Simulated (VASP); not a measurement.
# ZnAg3 (Pm-3m) in VASP: single point with LDA

Aim: the single point of ZnAg3 with LDA.

Everything below comes from runs of VASP 6.6.1. Logs are shortened: lines on timing, memory, paths and dates and some standing lists are left out, and cuts for length are marked.

**1. The cell of the first run**

Symmetry: Pm-3m, No. 221, cubic system. Conventional cell: a = 4.041 Å, b = 4.041 Å, c = 4.041 Å, α = 90.00°, β = 90.00°, γ = 90.00°. Within 3.8 Å of Zn (site symmetry m-3m) lie 12 Ag at 2.86 Å. Ag (site symmetry 4/mmm) has 4 Zn at 2.86 Å and 8 Ag at 2.86 Å within 3.8 Å.

**2. Single point, LDA**

INCAR

```
SYSTEM = ZnAg3
  PREC = Accurate
  ENCUT = 500
  EDIFF = 1E-6
  ISMEAR = -1
  SIGMA = 0.1
  LREAL = .False.
  LASPH = .True.
  NELM = 120
  ALGO = Normal
  ISIF = 2
  LWAVE = .False.
  LCHARG = .False.
  GGA = CA
  NBANDS = 30
  GGA_COMPAT = .False.
```

KPOINTS

```
Automatic mesh
0
Gamma
  6 6 6
  0 0 0
```

POSCAR

```
ZnAg3
1.0
    4.0413130000      0.0000000000      0.0000000000
    0.0000000000      4.0413130000      0.0000000000
    0.0000000000      0.0000000000      4.0413130000
Zn Ag
1 3
Direct
    0.0000000000      0.0000000000      0.0000000000
    0.0000000000      0.5000000000      0.5000000000
    0.5000000000      0.0000000000      0.5000000000
    0.5000000000      0.5000000000      0.0000000000
```

Potentials or basis: VASP PAW LDA potentials, release 64 (Zn, Ag).

On the command line:

```console
cat potpaw_LDA.64/Zn/POTCAR potpaw_LDA.64/Ag/POTCAR > POTCAR
mpirun -np 1 vasp_std > vasp.out
```

OUTCAR:

```text
SYSTEM = ZnAg3
   PREC = Accurate
   ENCUT = 500
   EDIFF = 1E-6
   ISMEAR = -1
   LREAL = .False.
   LASPH = .True.
   NELM = 120
   ISIF = 2
   GGA = CA

 ion  position               nearest neighbor table
   1  0.000  0.000  0.000-   2 2.86   3 2.86   4 2.86   2 2.86   3 2.86   2 2.86   4 2.86   2 2.86
                             3 2.86   4 2.86   3 2.86   4 2.86
   2  0.000  0.500  0.500-   1 2.86   3 2.86   4 2.86   1 2.86   4 2.86   1 2.86   3 2.86   1 2.86
                             3 2.86   4 2.86   4 2.86   3 2.86
   3  0.500  0.000  0.500-   1 2.86   2 2.86   4 2.86   1 2.86   4 2.86   2 2.86   4 2.86   4 2.86
                             1 2.86   2 2.86   1 2.86   2 2.86
   4  0.500  0.500  0.000-   1 2.86   2 2.86   3 2.86   2 2.86   3 2.86   1 2.86   3 2.86   3 2.86
                             1 2.86   2 2.86   2 2.86   1 2.86

  LATTYP: Found a simple cubic cell.
 ALAT       =     4.0413130000

  Lattice vectors:

 A1 = (   4.0413130000,   0.0000000000,   0.0000000000)
 A2 = (   0.0000000000,   4.0413130000,   0.0000000000)
 A3 = (   0.0000000000,   0.0000000000,   4.0413130000)

Analysis of symmetry for initial positions (statically):
=====================================================================
 Subroutine PRICEL returns:
 Original cell was already a primitive cell.

 Routine SETGRP: Setting up the symmetry group for a
 simple cubic supercell.

 Subroutine GETGRP returns: Found 48 space group operations
 (whereof 48 operations were pure point group operations)
 out of a pool of 48 trial point group operations.

The static configuration has the point symmetry O_h .

Analysis of symmetry for dynamics (positions and initial velocities):
=====================================================================
 Subroutine PRICEL returns:
 Original cell was already a primitive cell.

 Routine SETGRP: Setting up the symmetry group for a
 simple cubic supercell.

 Subroutine GETGRP returns: Found 48 space group operations
 (whereof 48 operations were pure point group operations)
 out of a pool of 48 trial point group operations.

The dynamic configuration has the point symmetry O_h .

 Subroutine INISYM returns: Found 48 space group operations
 (whereof 48 operations are pure point group operations),
 and found     1 'primitive' translations

----------------------------------------------------------------------------------------

                                     Primitive cell

  volume of cell :      66.0036

  direct lattice vectors                    reciprocal lattice vectors
     4.041313000  0.000000000  0.000000000     0.247444333  0.000000000  0.000000000
     0.000000000  4.041313000  0.000000000     0.000000000  0.247444333  0.000000000
     0.000000000  0.000000000  4.041313000     0.000000000  0.000000000  0.247444333

  length of vectors
     4.041313000  4.041313000  4.041313000     0.247444333  0.247444333  0.247444333

  position of ions in fractional coordinates (direct lattice)
     0.000000000  0.000000000  0.000000000
     0.000000000  0.500000000  0.500000000
     0.500000000  0.000000000  0.500000000
     0.500000000  0.500000000  0.000000000

  ion indices of the primitive-cell ions
   primitive index   ion index
                 1           1
                 2           2
                 3           3
                 4           4

----------------------------------------------------------------------------------------

 KPOINTS: Automatic mesh

Automatic generation of k-mesh.
 Grid dimensions read from file:
 generate k-points for:    6    6    6

 Generating k-lattice:

  Cartesian coordinates                     Fractional coordinates (reciprocal lattice)
     0.041240722  0.000000000  0.000000000     0.166666667  0.000000000  0.000000000
     0.000000000  0.041240722  0.000000000     0.000000000  0.166666667  0.000000000
     0.000000000  0.000000000  0.041240722     0.000000000  0.000000000  0.166666667

  Length of vectors
     0.041240722  0.041240722  0.041240722

  Shift w.r.t. Gamma in fractional coordinates (k-lattice)
     0.000000000  0.000000000  0.000000000

 Subroutine IBZKPT returns following result:
 ===========================================

 Found     20 irreducible k-points:

 Following reciprocal coordinates:
            Coordinates               Weight
  0.000000  0.000000  0.000000      1.000000
  0.166667  0.000000  0.000000      6.000000
  0.333333  0.000000  0.000000      6.000000
  0.500000  0.000000  0.000000      3.000000
  0.166667  0.166667  0.000000     12.000000
  0.333333  0.166667  0.000000     24.000000
[... 12 lines left out ...]
  0.500000  0.500000  0.333333      6.000000
  0.500000  0.500000  0.500000      1.000000
   k-points           NKPTS =     20   k-points in BZ     NKDIM =     20   number of bands    NBANDS=     30
   number of dos      NEDOS =    301   number of ions     NIONS =      4
   total plane-waves  NPLWV =  27000
   dimension x,y,z NGX =    30 NGY =   30 NGZ =   30
   dimension x,y,z NGXF=    60 NGYF=   60 NGZF=   60
   ions per type =               1   3
   NGX,Y,Z   is equivalent  to a cutoff of  12.34, 12.34, 12.34 a.u.
   NGXF,Y,Z  is equivalent  to a cutoff of  24.68, 24.68, 24.68 a.u.
 SYSTEM =  ZnAg3
   PREC   = accura    normal or accurate (medium, high low for compatibility)
   ISTART =      0    job   : 0-new  1-cont  2-samecut
   ICHARG =      2    charge: 1-file 2-atom 10-const
   ISPIN  =      1    spin polarized calculation?
   LNONCOLLINEAR =      F non collinear calculations
   LSORBIT =      F    spin-orbit coupling
   LASPH  =      T    aspherical Exc in radial PAW
   ENCUT  =  500.0 eV  36.75 Ry    6.06 a.u.   7.37  7.37  7.37*2*pi/ulx,y,z
   NELM   =    120;   NELMIN=  2; NELMDL= -5     # of ELM steps
   EDIFF  = 0.1E-05   stopping-criterion for ELM
   LREAL  =      F    real-space projection
   EDIFFG = 0.1E-04   stopping-criterion for IOM
   NSW    =      0    number of steps for IOM
   IBRION =     -1    ionic relax: 0-MD 1-quasi-New 2-CG
   NFREE  =      0    steps in history (QN), initial steepest desc. (CG)
   ISIF   =      2    stress and relaxation
   ISYM   =      2    0-nonsym 1-usesym 2-fastsym
   POTIM  = 0.5000    time-step for ionic-motion
   TEBEG  =    0.0;   TEEND  =   0.0 temperature during run
   PSTRESS=    0.0 pullay stress
   NELECT =      45.0000    total number of electrons
   NUPDOWN=      -1.0000    fix difference up-down
   EMIN   =  10.00;   EMAX   =-10.00  energy-range for DOS
   EFERMI =   0.00;   METHOD = LEGACY
   ISMEAR =    -1;   SIGMA  =   0.10  broadening in eV -4-tet -1-fermi 0-gaus
   EFERMI_NEDOS =   21; number of points for ismear=-14 and -15
   IALGO  =     38    algorithm
   IMIX   =      4    mixing-type and parameters
     AMIX     =   0.40;   BMIX     =  1.00
     AMIX_MAG =   1.60;   BMIX_MAG =  1.00
  volume/ion in A,a.u.               =      16.50       111.35
  Fermi-wavevector in a.u.,A,eV,Ry     =   1.440865  2.722839 28.246931  2.076091
  Thomas-Fermi vector in A             =   2.559561
   LORBIT       =      0    0 simple, 1 ext, 2 COOP (PROOUT), +10 PAW based schemes
   GGA     = CA    functional components
   LHFCALC =     F    Hartree Fock is set to
   AEXX    =    0.0000 exact exchange contribution
   IVDW    =     0    specifies the selected vdW correction
   LEPSILON=     F    determine dielectric tensor
   LRPA    =     F    only Hartree local field effects (RPA)
 non-spin polarized calculation
  energy-cutoff  :      500.00
  volume of cell :       66.00
 maximum number of plane-waves:      1743
 NGX is ok and might be reduce to    30
   NGX = 15   NGY = 15   NGZ = 15

 number of electron      44.9999990 magnetization

 Free energy of the ion-electron system (eV)
  ---------------------------------------------------
  ext. energy  EPLUGINS =         0.00000000
  ---------------------------------------------------
  free energy    TOTEN  =       -13.27762421 eV

  energy without entropy =      -13.23531440  energy(sigma->0) =      -13.25646931

 E-fermi :   7.2109     XC(G=0): -12.4614

 val. band max:        7.1152590579   @ k =   0.1667   0.1667   0.0000
 cond. band min:       7.2898354734   @ k =   0.5000   0.3333   0.0000
 fundamental gap:      0.1745764156
 Fermi energy:         7.2109486117

 k-point     1 :       0.0000    0.0000    0.0000
  band No.  band energies     occupation
      1      -1.5418      2.00000
      2      -0.4794      2.00000
      3      -0.4794      2.00000
      4      -0.3729      2.00000
      5      -0.3729      2.00000
      6      -0.3729      2.00000
[... 22 lines left out ...]
     29      16.1986      0.00000
     30      16.1986      0.00000

 k-point     2 :       0.1667    0.0000    0.0000
  band No.  band energies     occupation
      1      -1.2605      2.00000
      2      -0.4251      2.00000
      3      -0.4139      2.00000
      4      -0.3443      2.00000
      5      -0.3207      2.00000
      6      -0.3207      2.00000
[... 22 lines left out ...]
     29      15.7740      0.00000
     30      15.7740      0.00000

 k-point     3 :       0.3333    0.0000    0.0000
  band No.  band energies     occupation
      1      -0.5357      2.00000
      2      -0.3195      2.00000
      3      -0.2846      2.00000
      4      -0.2036      2.00000
      5      -0.2036      2.00000
      6      -0.2005      2.00000
[... 22 lines left out ...]
     29      14.8066      0.00000
     30      15.2590      0.00000

 k-point     4 :       0.5000    0.0000    0.0000
  band No.  band energies     occupation
      1      -0.2943      2.00000
      2      -0.2684      2.00000
      3      -0.2534      2.00000
      4      -0.1369      2.00000
      5      -0.1369      2.00000
      6       0.6273      2.00000
[... 484 lines left out ...]
     29      19.4710      0.00000
     30      19.8951      0.00000

 k-point    19 :       0.5000    0.5000    0.3333
  band No.  band energies     occupation
      1      -0.3938      2.00000
      2      -0.3740      2.00000
      3      -0.3740      2.00000
      4      -0.0887      2.00000
      5      -0.0524      2.00000
      6       0.0679      2.00000
[... 22 lines left out ...]
     29      20.1072      0.00000
     30      21.6511      0.00000

 k-point    20 :       0.5000    0.5000    0.5000
  band No.  band energies     occupation
      1      -0.4360      2.00000
      2      -0.4360      2.00000
      3      -0.4360      2.00000
      4      -0.0828      2.00000
      5      -0.0686      2.00000
      6      -0.0686      2.00000
[... 22 lines left out ...]
     29      22.1608      0.00000
     30      22.1612      0.00000

------------------------ aborting loop because EDIFF is reached ----------------------------------------

  FORCE on cell =-STRESS in cart. coord.  units (eV):
  Direction    XX          YY          ZZ          XY          YZ          ZX
  --------------------------------------------------------------------------------------
  -------------------------------------------------------------------------------------
  Total       -3.1775855     -3.1775855     -3.1775855      0.0000000     -0.0000000      0.0000000
  in kB      -77.1330255    -77.1330255    -77.1330255      0.0000000     -0.0000000      0.0000000
  external PRESSURE =     -77.1330255 kB  Pullay stress =       0.0000000 kB

 VOLUME and BASIS-vectors are now :
 -----------------------------------------------------------------------------
  energy-cutoff  :      500.00
  volume of cell :       66.00
      direct lattice vectors                 reciprocal lattice vectors
     4.041313000  0.000000000  0.000000000     0.247444333  0.000000000  0.000000000
     0.000000000  4.041313000  0.000000000     0.000000000  0.247444333  0.000000000
     0.000000000  0.000000000  4.041313000     0.000000000  0.000000000  0.247444333

 POSITION                                       TOTAL-FORCE (eV/Angst)
 -----------------------------------------------------------------------------------
      0.00000      0.00000      0.00000         0.000000      0.000000      0.000000
      0.00000      2.02066      2.02066         0.000000      0.000000      0.000000
      2.02066      0.00000      2.02066         0.000000      0.000000      0.000000
      2.02066      2.02066      0.00000         0.000000      0.000000      0.000000
 -----------------------------------------------------------------------------------
    total drift:                                0.000000      0.000000     -0.000000

  FREE ENERGIE OF THE ION-ELECTRON SYSTEM (eV)
  ---------------------------------------------------
  free  energy   TOTEN  =       -13.2776242145 eV

  energy  without entropy=      -13.2353144013  energy(sigma->0) =      -13.25646931
```

Run time: 56 s. Hardware: 1 thread of Intel Xeon 8481C, shared host; peak memory 0.16 GiB.

What came out:

* Free energy: -13.2776 eV
* Pressure: -7.7 GPa
* Band gap on the k mesh: zero (an odd number of electrons rules out a gap without spin polarisation)

Caveat: the cell stands under tension.

The gap in the log of VASP goes by the Fermi energy; the results here count the filled bands.